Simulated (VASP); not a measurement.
# ZnAg (Pm-3m) in VASP: a series of runs, part 2 of 2

VASP 6.6.1.

**4. Relaxation of cell and atoms, PBEsol+U**

This run uses another cell than the first one, of 15.72 Å³/atom.

Input file INCAR:

```
  PREC = Accurate
  ENCUT = 600
  EDIFF = 1E-7
  ISMEAR = -1
  SIGMA = 0.05
  LREAL = F
  LASPH = T
  NELM = 150
  ALGO = Normal
  ISIF = 3
  LWAVE = F
  LCHARG = F
  LMAXMIX = 4
  LDAU = T
  LDAUTYPE = 2
  LDAUL = -1 2
  LDAUU = 0 3
  LDAUJ = 0 0
  LDAUPRINT = 1
  GGA = PS
  IBRION = 2
  NSW = 100
  EDIFFG = -0.002
```

Input file KPOINTS:

```
regular mesh
0
Gamma
  16 16 16
```

Input file POSCAR:

```
ZnAg
1.0
    3.1560000000      0.0000000000      0.0000000000
    0.0000000000      3.1560000000      0.0000000000
    0.0000000000      0.0000000000      3.1560000000
Zn Ag
1 1
Direct
    0.5000000000      0.5000000000      0.5000000000
    0.0000000000      0.0000000000      0.0000000000
```

Potentials or basis: VASP PAW PBE potentials, release 64 (Zn, Ag).

Run with:

```bash
$ cat potpaw_PBE.64/Zn/POTCAR potpaw_PBE.64/Ag/POTCAR > POTCAR
$ mpirun -np 1 vasp_std > vasp.out
```

OUTCAR:

```text
PREC = Accurate
   ENCUT = 600
   EDIFF = 1E-7
   ISMEAR = -1
   LREAL = F
   LASPH = T
   NELM = 150
   ISIF = 3
   GGA = PS
   IBRION = 2
   NSW = 100
   EDIFFG = -0.002

 ion  position               nearest neighbor table
   1  0.500  0.500  0.500-   2 2.73   2 2.73   2 2.73   2 2.73   2 2.73   2 2.73   2 2.73   2 2.73

   2  0.000  0.000  0.000-   1 2.73   1 2.73   1 2.73   1 2.73   1 2.73   1 2.73   1 2.73   1 2.73

  LATTYP: Found a simple cubic cell.
 ALAT       =     3.1560000000

  Lattice vectors:

 A1 = (   3.1560000000,   0.0000000000,   0.0000000000)
 A2 = (   0.0000000000,   3.1560000000,   0.0000000000)
 A3 = (   0.0000000000,   0.0000000000,   3.1560000000)

Analysis of symmetry for initial positions (statically):
=====================================================================
 Subroutine PRICEL returns:
[... 307 lines left out ...]
      8       0.3406      2.00000
      9       1.4096      2.00000
     10       1.4096      2.00000
     11       1.4096      2.00000
     12      12.0492      0.00000
     13      12.0492      0.00000
     14      12.0492      0.00000
[... 401 lines left out ...]
      2      -1.1293      2.00000
      3      -1.0467      2.00000
      4      -0.9537      2.00000
      5      -0.8441      2.00000
      6      -0.1934      2.00000
      7      -0.0232      2.00000
      8       0.1736      2.00000
      9       0.6521      2.00000
     10       1.2055      2.00000
     11       1.8640      2.00000
     12       3.5962      2.00000
     13      14.3498      0.00000
     14      15.8179      0.00000
     15      17.2442      0.00000

 [... further k-points ...]

------------------------ aborting loop because EDIFF is reached ----------------------------------------

  FORCE on cell =-STRESS in cart. coord.  units (eV):
  Direction    XX          YY          ZZ          XY          YZ          ZX
  --------------------------------------------------------------------------------------
  -------------------------------------------------------------------------------------
  Total        0.0037623      0.0037623      0.0037623     -0.0000000     -0.0000000      0.0000000
  in kB        0.1999253      0.1999253      0.1999253     -0.0000000     -0.0000000      0.0000000
  external PRESSURE =       0.1999253 kB  Pullay stress =       0.0000000 kB
[... 17 lines left out ...]
  FREE ENERGIE OF THE ION-ELECTRON SYSTEM (eV)
  ---------------------------------------------------
  free  energy   TOTEN  =        -3.9364117270 eV

  energy  without entropy=       -3.9311965393  energy(sigma->0) =       -3.93380413

 reached required accuracy - stopping structural energy minimisation
```

OSZICAR:

```text
N       E                     dE             d eps       ncg     rms          rms(c)
DAV:   1     0.131938389900E+03    0.13194E+03   -0.12827E+04  5014   0.218E+03
[... 26 lines left out ...]
DAV:   2    -0.394248980452E+01    0.72574E-01   -0.24426E-01  5307   0.112E+01    0.635E-01
DAV:   3    -0.393819539993E+01    0.42944E-02   -0.83037E-03  5244   0.132E+00    0.375E-01
DAV:   4    -0.393662268478E+01    0.15727E-02   -0.92906E-04  6895   0.111E+00    0.111E-01
DAV:   5    -0.393641031781E+01    0.21237E-03   -0.23428E-04  5557   0.194E-01    0.149E-02
DAV:   6    -0.393641121974E+01   -0.90194E-06   -0.22590E-05  5629   0.845E-02    0.709E-03
DAV:   7    -0.393641170046E+01   -0.48071E-06   -0.32166E-06  6736   0.701E-02    0.106E-03
DAV:   8    -0.393641172699E+01   -0.26533E-07   -0.45717E-07  4854   0.125E-02
   3 F= -.39364117E+01 E0= -.39338041E+01  d E =-.168379E-01
```

CONTCAR:

```text
ZnAg
   1.00000000000000
     3.1124301375443584    0.0000000000000000   -0.0000000000000000
     0.0000000000000000    3.1124301375443584   -0.0000000000000000
    -0.0000000000000000    0.0000000000000000    3.1124301375443584
  Zn              Ag
     1     1
Direct
     0.5000000000000000    0.5000000000000000    0.5000000000000000
     0.0000000000000000    0.0000000000000000    0.0000000000000000

  0.00000000E+00  0.00000000E+00  0.00000000E+00
  0.00000000E+00  0.00000000E+00  0.00000000E+00
```

It took 76 s on 1 thread of Intel Xeon 6975P-C (Granite Rapids), shared host; peak memory 0.25 GiB.

What came out:

- Free energy: -3.9364 eV
- Relaxed volume: 15.08 Å³/atom
- Relaxed cell: a = 3.112 Å, b = 3.112 Å, c = 3.112 Å, α = 90.00°, β = 90.00°, γ = 90.00°
- Space group after relaxing (to 0.1 Å): Pm-3m (No. 221)
- Energy gained by relaxing: 8.4 meV/atom
- Ionic steps: 3
- Pressure after relaxing: 0.0 GPa
- Band gap on the k mesh: zero (an odd number of electrons rules out a gap without spin polarisation)

The path:
```tsv
step	energy change (eV)	largest force (eV/Å)	pressure (GPa)	volume (Å³)
1	0.0000	0.0000	-4.01	31.43
2	-0.0142	0.0000	1.77	29.68
3	-0.0168	0.0000	0.02	30.15
```

Final structure:
```
Zn Ag
1.0
     3.11243    0.00000    0.00000
     0.00000    3.11243    0.00000
     0.00000    0.00000    3.11243
Zn Ag
1 1
Direct
  0.50000 0.50000 0.50000
  0.00000 0.00000 0.00000
```

Levels at points of the mesh, in eV from the Fermi level:
```csv
k point,band 10,band 11,band 12,band 13,band 14,band 15
"(0.00, 0.00, 0.00)",-5.06,-5.06,5.58,5.58,5.58,11.05
"(0.50, 0.00, 0.00)",-5.28,-5.19,-2.95,10.72,10.72,11.19
"(0.50, 0.50, 0.00)",-4.80,-1.60,-1.60,1.42,2.50,11.16
"(0.50, 0.50, 0.50)",-4.76,1.92,4.38,4.38,4.38,4.72
```

Eigenvalues of the final occupation matrices:
```
    site  spin  trace               eigenvalues
site 2 d     1   4.64  0.92 0.92 0.92 0.94 0.94
site 2 d     2   4.64  0.92 0.92 0.92 0.94 0.94
```

Caveat: the PAW data sets were made with another functional, which shifts forces and pressure a little; U without spin polarisation on a metal has little footing; the U is typed as a test and isn't derived for this compound.

**5. Overview**

| task | level | U | cell | cutoff (eV) | gap on the mesh (eV) | pressure (GPa) | relaxed volume (Å³/atom) |
| --- | --- | --- | --- | --- | --- | --- | --- |
| single point | PBEsol+U | Ag d U = 3.0 eV | a = 3.126 Å, 2 atoms | 520 | none | -1.3 | - |
| relaxation of cell and atoms | PBEsol | - | relaxed from a = 3.156 Å, 2 atoms | 600 | none | 0.0 | 15.17 |
| relaxation of cell and atoms | PBEsol+U | Ag d U = 3.0 eV | relaxed from a = 3.156 Å, 2 atoms | 600 | none | 0.0 | 15.08 |

Alike in all rows: potentials or basis VASP PAW PBE potentials, release 64 (Zn, Ag); no spin polarisation; k mesh 16 × 16 × 16; smearing fermi-dirac 0.05 eV.

Caveats: the PAW data sets were made with another functional, which shifts forces and pressure a little; U without spin polarisation on a metal has little footing (at least some runs); the U is typed as a test and isn't derived for this compound (at least some runs).

Absolute energies hang on the potentials; compare differences alone.
